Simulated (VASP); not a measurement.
# VASP on VSi2: levels and jobs varied, part 3 of 3

Several runs on VSi2, each with its own level, job or cell. The start is a computed cell from the Materials Project.

VASP 6.6.1, plane waves and PAW; the level of theory is named at each step.

So far, pressure (GPa): step 2 (reference run, PBE) 3.37; step 3 (density, ELF and potential (RPBE + D3(BJ)), RPBE with D3(BJ)) -32.3.

## 4. Full relaxation (PBEsol, cell expanded, through ASE)

This step: PBEsol, spin-polarised from a ferromagnetic start; plane waves and PAW (V_sv, Si) (VASP 6.6.1).

The start need not lie at this functional's minimum. ISIF = 3 frees volume, shape and positions, and EDIFFG sets the threshold on forces and stress at which the search stops. PBEsol restores the gradient expansion of exchange and is tuned for the cells of solids.

The input, run.py:

```python
import numpy as np
from ase.calculators.vasp import Vasp
from ase.io import read

atoms = read('VSi2.xyz')

calc = Vasp(
    xc='pbesol',
    pp='PBE',
    prec='Accurate',
    encut=400,
    ediff=1e-06,
    nelm=100,
    ismear=-1,
    sigma=0.1,
    lreal=False,
    algo='Normal',
    nbands=45,
    ispin=2,
    lmaxmix=4,
    lorbit=11,
    lwave=False,
    lcharg=False,
    kpar=4,
    ibrion=2,
    nsw=60,
    isif=3,
    ediffg=-0.01,
    pp_version='64',
    setups={'V': '_sv', 'Si': ''},
    kpts=(6, 6, 4),
    gamma=True,
    txt='vasp.out',
    magmom=[2.0, 2.0, 2.0, 0.0, 0.0, 0.0, 0.0, 0.0, 0.0],
)
atoms.calc = calc

print("energy (eV):", round(atoms.get_potential_energy(), 6))
print("Fermi level (eV):", round(calc.get_fermi_level(), 4))
print("forces (eV/A):")
print(np.round(atoms.get_forces(), 4))
print("stress (GPa, Voigt, tension positive):", np.round(atoms.get_stress() * 160.21766, 3))
print("magnetic moment (muB):", round(atoms.get_magnetic_moment(), 3))
print("cell (A, degrees):", np.round(atoms.cell.cellpar(), 4))
print("volume (A^3):", round(atoms.get_volume(), 4))
print("positions:")
print(np.round(atoms.get_scaled_positions(), 5))
```

The input, VSi2.xyz:

```xyz
9
Lattice="4.7510621455 0.0000000000 0.0000000000 -2.3755310727 4.1145405130 0.0000000000 0.0000000000 0.0000000000 6.6202461776" Properties=species:S:1:pos:R:3 pbc="T T T"
V      2.3755310728      0.0000000000      3.3101230888
V      1.1877655364      2.0572702565      5.5168718144
V     -1.1877655364      2.0572702565      1.1033743632
Si     1.1580231153      0.6685849574      1.1033743632
Si     3.5930390302      0.6685849574      5.5168718144
Si     0.0000000000      1.3371699147      3.3101230888
Si     1.2175079575      3.4459555556      1.1033743632
Si    -1.2175079574      3.4459555556      5.5168718144
Si     2.3755310728      2.7773705983      3.3101230888
```

PAW data sets: V_sv and Si (PBE family, release 64).

On the command line:

```sh
$ export ASE_VASP_COMMAND="mpirun -np 4 vasp_std"
$ python run.py
```

What it wrote:

```text
energy (eV): -68.779382
Fermi level (eV): 11.4868
forces (eV/A):
[[ 0.     -0.     -0.    ]
 [ 0.     -0.      0.    ]
 [ 0.     -0.     -0.    ]
 [ 0.0061  0.0035  0.    ]
 [-0.0061  0.0035 -0.    ]
 [ 0.      0.007   0.    ]
 [-0.0061 -0.0035 -0.    ]
 [ 0.0061 -0.0035  0.    ]
 [-0.     -0.007  -0.    ]]
stress (GPa, Voigt, tension positive): [ 0.011  0.011 -0.028 -0.    -0.     0.   ]
magnetic moment (muB): 0.0
cell (A, degrees): [  4.5199   4.5199   6.3273  90.      90.     120.    ]
volume (A^3): 111.9458
positions:
[[0.5     0.      0.5    ]
 [0.5     0.5     0.83333]
 [1.      0.5     0.16667]
 [0.32696 0.16348 0.16667]
 [0.83652 0.16348 0.83333]
 [0.16348 0.32696 0.5    ]
 [0.67304 0.83652 0.16667]
 [0.16348 0.83652 0.83333]
 [0.83652 0.67304 0.5    ]]
```

It took 7.3 min on 4 MPI ranks of AMD EPYC 7R43, shared host; peak memory 1.1 GiB.

ASE turned this into the INCAR:

```
ENCUT = 400.000000
SIGMA = 0.100000
EDIFF = 1.00e-06
EDIFFG = -1.00e-02
ALGO = Normal
GGA = PS
PREC = Accurate
IBRION = 2
ISIF = 3
ISMEAR = -1
ISPIN = 2
KPAR = 4
LMAXMIX = 4
LORBIT = 11
NBANDS = 45
NELM = 100
NSW = 60
MAGMOM = 3*2.0000 6*0.0000
LCHARG = .FALSE.
LWAVE = .FALSE.
LREAL = .FALSE.
```

The KPOINTS that ASE wrote:

```
KPOINTS created by Atomic Simulation Environment
0
Gamma
6 6 4
0 0 0
```

vasp.out:

```text
[banner, memory and clock lines left out]
running    4 mpi-ranks, on    1 nodes
 distrk:  each k-point on    1 cores,    4 groups
 distr:  one band on    1 cores,    1 groups

 POSCAR found type information on POSCAR V Si
 POSCAR found :  2 types and       9 ions
 [... a notice as in an earlier step ...]

 LDA part: xc-table for (Slater+PW92), standard interpolation
 POSCAR, INCAR and KPOINTS ok, starting setup
 FFT: planning ... GRIDC
 FFT: planning ... GRID_SOFT
 FFT: planning ... GRID
 WAVECAR not read
 entering main loop
       N       E                     dE             d eps       ncg     rms          rms(c)
DAV:   1     0.557199336272E+03    0.55720E+03   -0.28864E+04  4236   0.112E+03
DAV:   2    -0.371674109041E+02   -0.59437E+03   -0.57167E+03  4002   0.372E+02
DAV:   3    -0.735918473632E+02   -0.36424E+02   -0.35205E+02  5008   0.903E+01
DAV:   4    -0.743892882307E+02   -0.79744E+00   -0.79179E+00  4840   0.127E+01
DAV:   5    -0.744029273746E+02   -0.13639E-01   -0.13624E-01  4652   0.187E+00    0.384E+01
DAV:   6    -0.759793355387E+02   -0.15764E+01   -0.12347E+02  4996   0.590E+01    0.290E+01
DAV:   7    -0.686953976692E+02    0.72839E+01   -0.79396E+01  4969   0.538E+01    0.144E+01
DAV:   8    -0.677542183451E+02    0.94118E+00   -0.47934E+00  4561   0.112E+01    0.573E+00
DAV:   9    -0.676172436946E+02    0.13697E+00   -0.71647E-01  4966   0.426E+00    0.147E+00
DAV:  10    -0.676127934284E+02    0.44503E-02   -0.18830E-02  4663   0.657E-01    0.633E-01
DAV:  11    -0.676097678273E+02    0.30256E-02   -0.10281E-02  4682   0.441E-01    0.287E-01
DAV:  12    -0.676098640273E+02   -0.96200E-04   -0.97302E-04  4557   0.174E-01    0.142E-01
DAV:  13    -0.676098231094E+02    0.40918E-04   -0.16196E-04  4569   0.588E-02    0.609E-02
DAV:  14    -0.676098252809E+02   -0.21715E-05   -0.10946E-04  4985   0.541E-02    0.184E-02
DAV:  15    -0.676098271647E+02   -0.18838E-05   -0.40343E-06  3829   0.112E-02    0.101E-02
DAV:  16    -0.676098285107E+02   -0.13460E-05   -0.32329E-06  3607   0.785E-03    0.477E-03
DAV:  17    -0.676098289282E+02   -0.41748E-06   -0.63990E-07  2415   0.406E-03
   1 F= -.67609829E+02 E0= -.67523833E+02  d E =-.676098E+02  mag=     0.0011
 curvature:   0.00 expect dE= 0.000E+00 dE for cont linesearch  0.000E+00
 trial: gam= 0.00000 g(F)=  0.416E-03 g(S)=  0.423E+01 ort = 0.000E+00 (trialstep = 0.100E+01)
 search vector abs. value=  0.423E+01
 bond charge predicted
       N       E                     dE             d eps       ncg     rms          rms(c)
DAV:   1    -0.121309192286E+03   -0.53699E+02   -0.10368E+03  4198   0.251E+02    0.787E+01
DAV:   2    -0.735470463414E+02    0.47762E+02   -0.22549E+02  4215   0.122E+02    0.246E+01
DAV:   3    -0.706652011581E+02    0.28818E+01   -0.57709E+01  4370   0.515E+01    0.191E+01
DAV:   4    -0.687629741210E+02    0.19022E+01   -0.25172E+01  4471   0.390E+01    0.176E+01
DAV:   5    -0.676019673563E+02    0.11610E+01   -0.57056E+00  4495   0.179E+01    0.288E+00
DAV:   6    -0.676396003185E+02   -0.37633E-01   -0.30191E-01  4517   0.376E+00    0.331E+00
DAV:   7    -0.676136684026E+02    0.25932E-01   -0.75006E-02  4570   0.186E+00    0.751E-01
DAV:   8    -0.676138670873E+02   -0.19868E-03   -0.40400E-03  4186   0.390E-01    0.203E-01
DAV:   9    -0.676137621019E+02    0.10499E-03   -0.27222E-04  4903   0.101E-01    0.694E-02
DAV:  10    -0.676137154514E+02    0.46650E-04   -0.81884E-05  4900   0.531E-02    0.239E-02
DAV:  11    -0.676137048624E+02    0.10589E-04   -0.17714E-05  4803   0.260E-02    0.514E-03
DAV:  12    -0.676137047621E+02    0.10027E-06   -0.18663E-06  3284   0.794E-03
   2 F= -.67613705E+02 E0= -.67545885E+02  d E =-.387583E-02  mag=     0.0000
[... from here on, the cycles between the ionic steps are left out ...]
   3 F= -.68845515E+02 E0= -.68769815E+02  d E =-.123569E+01  mag=    -0.0000
   4 F= -.68846199E+02 E0= -.68770687E+02  d E =-.123637E+01  mag=    -0.0000
   5 F= -.68845751E+02 E0= -.68770430E+02  d E =-.123592E+01  mag=     0.0000
   6 F= -.68855106E+02 E0= -.68778156E+02  d E =-.935489E-02  mag=    -0.0000
   7 F= -.68855397E+02 E0= -.68778678E+02  d E =-.964595E-02  mag=    -0.0000
   8 F= -.68855952E+02 E0= -.68778662E+02  d E =-.555153E-03  mag=     0.0000
   9 F= -.68856326E+02 E0= -.68779258E+02  d E =-.929168E-03  mag=    -0.0000
 curvature:  -0.27 expect dE=-0.908E-04 dE for cont linesearch -0.148E-07
 trial: gam= 0.09315 g(F)=  0.220E-03 g(S)=  0.113E-03 ort = 0.137E-04 (trialstep = 0.814E+00)
 search vector abs. value=  0.365E-03
 bond charge predicted
       N       E                     dE             d eps       ncg     rms          rms(c)
DAV:   1    -0.688566881082E+02   -0.36163E-03   -0.83580E-03  3967   0.652E-01    0.155E-01
DAV:   2    -0.688566178742E+02    0.70234E-04   -0.15645E-03  4643   0.290E-01    0.921E-02
DAV:   3    -0.688565018161E+02    0.11606E-03   -0.48013E-04  4623   0.153E-01    0.414E-02
DAV:   4    -0.688564875469E+02    0.14269E-04   -0.53398E-05  4358   0.489E-02    0.626E-03
DAV:   5    -0.688564874142E+02    0.13276E-06   -0.35823E-06  3888   0.121E-02
  10 F= -.68856487E+02 E0= -.68779382E+02  d E =-.161027E-03  mag=    -0.0000
 trial-energy change:   -0.000161  1 .order   -0.000158   -0.000272   -0.000045
 step:   0.9745(harm=  0.9745)  dis= 0.00154  next Energy=   -68.856489 (dE=-0.163E-03)
 reached required accuracy - stopping structural energy minimisation
```

OUTCAR, selected parts (step 4):

```text
  LATTYP: Found a hexagonal cell.
 ALAT       =     4.7510621455
 C/A-ratio  =     1.3934244543

 Found     21 irreducible k-points:

   k-points           NKPTS =     21   k-points in BZ     NKDIM =     21   number of bands    NBANDS=     45

   dimension x,y,z NGX =    32 NGY =   32 NGZ =   48
   dimension x,y,z NGXF=    64 NGYF=   64 NGZF=   96

   ENCUT  =  400.0 eV  29.40 Ry    5.42 a.u.   7.75  7.75 10.80*2*pi/ulx,y,z

   NELECT =      63.0000    total number of electrons

 E-fermi :  11.4868

 spin component 1
 k-point     1 :       0.0000    0.0000    0.0000
  band No.  band energies     occupation
    ...
     28       9.3461      1.00000
     29       9.3461      1.00000
     30       9.6299      1.00000
     31       9.6299      1.00000
     32       9.7482      1.00000
     33      11.8447      0.02714
     34      13.6765      0.00000
     35      14.0124      0.00000
     36      14.0124      0.00000
     37      14.0812      0.00000
    ...

 k-point     2 :       0.1667    0.0000    0.0000
  band No.  band energies     occupation
    ...
     28       9.6062      1.00000
     29       9.7908      1.00000
     30       9.8105      1.00000
     31       9.9547      1.00000
     32      10.0539      1.00000
     33      11.7685      0.05639
     34      13.2652      0.00000
     35      13.6107      0.00000
     36      13.6323      0.00000
     37      13.7109      0.00000
    ...

 k-point     3 :       0.3333    0.0000    0.0000
  band No.  band energies     occupation
    ...
     29      10.4014      0.99998
     30      10.6381      0.99979
     31      10.9553      0.99510
     32      11.0400      0.98866
     33      11.4499      0.59117
     34      12.9255      0.00000
     35      13.1073      0.00000
     36      13.2646      0.00000
     37      13.5072      0.00000
     38      13.5627      0.00000
    ...

 k-point     4 :       0.5000    0.0000    0.0000
  band No.  band energies     occupation
    ...
     27       9.8733      1.00000
     28      10.0848      1.00000
     29      10.7766      0.99918
     30      10.8888      0.99748
     31      11.3680      0.76637
     32      11.5637      0.31674
     33      11.9247      0.01239
     34      12.5649      0.00002
     35      12.9421      0.00000
     36      13.0296      0.00000
    ...

  Total       -0.0073630     -0.0073630      0.0197376     -0.0000000      0.0000000      0.0000000
  in kB       -0.1053802     -0.1053802      0.2824864     -0.0000000      0.0000000      0.0000000
  external PRESSURE =       0.0239087 kB  Pullay stress =       0.0000000 kB

  energy-cutoff  :      400.00
  volume of cell :      111.95
      direct lattice vectors                 reciprocal lattice vectors
     4.519909636 -0.000000000  0.000000000     0.221243361  0.127734914 -0.000000000
    -2.259954818  3.914356568 -0.000000000     0.000000000  0.255469828 -0.000000000
    -0.000000000  0.000000000  6.327287061    -0.000000000  0.000000000  0.158045619

 POSITION                                       TOTAL-FORCE (eV/Angst)
 -----------------------------------------------------------------------------------
      2.25995     -0.00000      3.16364         0.000000     -0.000000     -0.000000
      1.12998      1.95718      5.27274         0.000000     -0.000000      0.000000
      3.38993      1.95718      1.05455         0.000000     -0.000000     -0.000000
      1.10837      0.63991      1.05455         0.006065      0.003502      0.000000
      3.41154      0.63991      5.27274        -0.006065      0.003502     -0.000000
     -0.00000      1.27983      3.16364         0.000000      0.007003      0.000000
      1.15159      3.27444      1.05455        -0.006065     -0.003502     -0.000000
     -1.15159      3.27444      5.27274         0.006065     -0.003502      0.000000
      2.25995      2.63453      3.16364        -0.000000     -0.007003     -0.000000
 -----------------------------------------------------------------------------------
    total drift:                               -0.000000      0.000000      0.000001

  FREE ENERGIE OF THE ION-ELECTRON SYSTEM (eV)
  ---------------------------------------------------
  free  energy   TOTEN  =       -68.8564874142 eV

  energy  without entropy=      -68.7022756846  energy(sigma->0) =      -68.77938155

 reached required accuracy - stopping structural energy minimisation

 total charge
# of ion       s       p       d       tot
------------------------------------------
    1        2.242   6.244   3.278  11.764
    2        2.242   6.244   3.278  11.764
    3        2.242   6.244   3.278  11.764
    4        0.753   0.902   0.000   1.655
    5        0.753   0.902   0.000   1.655
    6        0.753   0.902   0.000   1.655
    7        0.753   0.902   0.000   1.655
    8        0.753   0.902   0.000   1.655
    9        0.753   0.902   0.000   1.655
--------------------------------------------------
tot         11.244  24.142   9.833  45.220

 magnetization (x)
# of ion       s       p       d       tot
------------------------------------------
    1       -0.000   0.000   0.000   0.000
    2       -0.000   0.000   0.000   0.000
    3       -0.000   0.000   0.000   0.000
    4        0.000  -0.000   0.000  -0.000
    5        0.000  -0.000   0.000  -0.000
    6        0.000  -0.000   0.000  -0.000
    7        0.000  -0.000   0.000  -0.000
    8        0.000  -0.000   0.000  -0.000
    9        0.000  -0.000   0.000  -0.000
--------------------------------------------------
tot          0.000  -0.000   0.000   0.000

[... 2 parts as in an earlier step ...]

[... 6 further parts left out ...]
```

After so large a change of volume the plane waves of the start cell no longer fit, so the final stress carries a basis-set error. The run keeps the 12 symmetry operations of its start, so it cannot find a distortion of lower symmetry.

Relaxation path:

| step | energy less that of the first step (eV) | largest force (eV/Å) | pressure (GPa) | volume (Å³) |
| --- | --- | --- | --- | --- |
| 1 | 0.0000 | 0.0379 | -20.05 | 129.42 |
| 2 | -0.0039 | 0.2228 | 32.24 | 98.56 |
| 3 | -1.2357 | 0.1057 | -0.69 | 112.48 |
| 4 | -1.2364 | 0.1076 | -0.14 | 112.15 |
| 5 | -1.2359 | 0.1096 | 0.43 | 111.82 |
| 6 | -1.2453 | 0.0429 | 0.61 | 111.56 |
| 7 | -1.2456 | 0.0530 | 0.58 | 111.60 |
| 8 | -1.2461 | 0.0117 | -0.52 | 112.24 |
| 9 | -1.2465 | 0.0276 | -0.10 | 111.99 |
| 10 | -1.2467 | 0.0070 | 0.00 | 111.95 |

| conventional cell, symmetrised | before | after | change |
| --- | --- | --- | --- |
| a (Å) | 4.751 | 4.520 | -4.9 % |
| b (Å) | 4.751 | 4.520 | -4.9 % |
| c (Å) | 6.620 | 6.327 | -4.4 % |
| volume (Å³/atom) | 14.38 | 12.44 | -13.5 % |

The relaxed structure:

```xyz
9
Lattice="4.5199 0.0000 0.0000 -2.2600 3.9144 0.0000 0.0000 0.0000 6.3273" Properties=species:S:1:pos:R:3 pbc="T T T"
V     2.2600    0.0000    3.1636
V     1.1300    1.9572    5.2727
V    -1.1300    1.9572    1.0545
Si    1.1084    0.6399    1.0545
Si    3.4115    0.6399    5.2727
Si    0.0000    1.2798    3.1636
Si    1.1516    3.2744    1.0545
Si   -1.1516    3.2744    5.2727
Si    2.2600    2.6345    3.1636
```

Numbers from this step:

```yaml
bands: 45
free_energy_toten: -68.8565 eV
energy_at_zero_smearing: -68.7794 eV
fermi_energy: 11.49 eV
pressure: 0.002391 GPa
scf_cycles_over_all_ionic_steps: 90
```

It ends with a largest force of 0.007 eV/Å and a pressure of 0.00 GPa.

## 5. Relaxing cell and atoms (SCAN + U, atoms displaced, through ASE), changed input

This step: SCAN, DFT+U (V d 4 eV), spin-polarised from a ferromagnetic start; plane waves and PAW (V, Si) (VASP 6.6.1).

The start need not lie at this functional's minimum. ISIF = 3 frees volume, shape and positions, and EDIFFG sets the threshold on forces and stress at which the search stops. SCAN adds the kinetic-energy density; it is numerically more delicate than r2SCAN. A Hubbard U penalises fractional filling of the localised shell, which semilocal functionals favour. Some settings are moved from the usual, to see what they do.

Edit run.py of step 4 so:

```diff
@@ -2,8 +2,11 @@
 from ase.calculators.vasp import Vasp
-from ase.io import read
+from ase import Atoms
 
-atoms = read('VSi2.xyz')
+atoms = Atoms(['V', 'V', 'V', 'Si', 'Si', 'Si', 'Si', 'Si', 'Si'],
+              cell=[[4.53479958, 0.0, 0.0], [-2.26739979, 3.92725164, 0.0], [0.0, 0.0, 6.31890063]],
+              scaled_positions=[[0.515564, -0.004089, 0.499235], [0.501084, 0.489308, 0.816849], [-0.020405, 0.480658, 0.177123], [0.361107, 0.179092, 0.145142], [0.833748, 0.169026, 0.82846], [0.145648, 0.338865, 0.499755], [0.661095, 0.829672, 0.188906], [0.145848, 0.824623, 0.824269], [0.8369, 0.683816, 0.507483]],
+              pbc=True)
 
 calc = Vasp(
-    xc='pbesol',
+    xc='scan',
     pp='PBE',
@@ -13,8 +16,15 @@
     nelm=100,
-    ismear=-1,
-    sigma=0.1,
-    lreal=False,
+    ismear=-4,
+    sigma=0.01,
+    lreal='Auto',
     algo='Normal',
-    nbands=45,
+    lasph=True,
+    nbands=33,
     ispin=2,
+    ldau=True,
+    ldautype=2,
+    ldaul=[2, -1],
+    ldauu=[4.0, 0.0],
+    ldauj=[0.0, 0.0],
+    ldauprint=1,
     lmaxmix=4,
@@ -27,5 +37,5 @@
     isif=3,
-    ediffg=-0.01,
+    ediffg=-0.05,
     pp_version='64',
-    setups={'V': '_sv', 'Si': ''},
+    setups={'V': '', 'Si': ''},
     kpts=(6, 6, 4),
```

Potentials, in the order of the species: V and Si (PBE family, release 64).

Wall time 47 min (4 MPI ranks).

The INCAR that ASE wrote:

```
ENCUT = 400.000000
SIGMA = 0.010000
EDIFF = 1.00e-06
EDIFFG = -5.00e-02
ALGO = Normal
METAGGA = SCAN
PREC = Accurate
IBRION = 2
ISIF = 3
ISMEAR = -4
ISPIN = 2
KPAR = 4
LDAUPRINT = 1
LDAUTYPE = 2
LMAXMIX = 4
LORBIT = 11
NBANDS = 33
NELM = 100
NSW = 60
LDAUL = 2 -1
MAGMOM = 3*2.0000 6*0.0000
LDAUU = 4.0 0.0
LDAUJ = 0.0 0.0
LASPH = .TRUE.
LCHARG = .FALSE.
LDAU = .TRUE.
LWAVE = .FALSE.
LREAL = Auto
```

ASE turned this into the KPOINTS:

```
KPOINTS created by Atomic Simulation Environment
0
Gamma
6 6 4
0 0 0
```

vasp.out:

```text

```

The run was cut off at its time limit.

## 6. What came out

- pressure (PBE, 7×7×4 mesh, ferromagnetic start): 3.37 GPa (xx, yy, zz: 2.90, 2.90, 4.31)
- moment of the cell (PBE, 7×7×4 mesh, ferromagnetic start): 0 μB
- pressure (RPBE + D3(BJ), 6×6×4 mesh, ferromagnetic start): -32.3 GPa (xx, yy, zz: -33.22, -33.22, -30.57)
- moment of the cell (RPBE + D3(BJ), 6×6×4 mesh, ferromagnetic start): 0 μB
- relaxed volume (PBEsol, 6×6×4 mesh, cell expanded, ferromagnetic start): 12.44 Å³/atom
- relaxed conventional cell a, b, c (PBEsol, 6×6×4 mesh, cell expanded, ferromagnetic start): 4.520, 4.520, 6.327 Å; angles 90.0, 90.0, 120.0°
- space group after relaxing, within 0.02 Å (held by the run) (PBEsol, 6×6×4 mesh, cell expanded, ferromagnetic start): P6_222 (No. 180)

**Reading.** Total energies from different functionals or data sets have different zeros and can't be compared. Reference run: Of the spin moment in the PAW sphere by atom, the largest in size is 0.0020 μB, on V1. Full relaxation (PBEsol, cell expanded, through ASE): The cell shrank by 13.5 % in volume. First to last step the energy falls by 1.247 eV; the largest move, 0.008 Å, is that of Si4 and 5 other atoms alike. The k-sampling is coarse for a metal, so the Fermi level, moments, pressures and the shape of the cell carry errors. Only the typed magnetic starts were tried, so the magnetic ground state may differ and with it the other results. No search among competing phases was made, and a listed structure need not be the one stable at ambient conditions. All values are for a static lattice at zero temperature.

[Lines on the potential files, build, host, timing and source positions are cut from VASP's logs without a mark.]

[Logs are printed without paths, hosts, clocks, repeated set-up lines and the standing remarks that a program may print on its own settings, such as how far it seeks lower states.]

[Hosts, paths, dates, database ids (printed as entryN), source tags and the programs' standing remarks are cut or masked in the printed files.]

[A measured line is paired with the nearest computed mode of its activity, which favours agreement.]

[In band tables of VASP the shares of atoms and orbitals are scaled to a sum of 1 inside the atoms' spheres.]
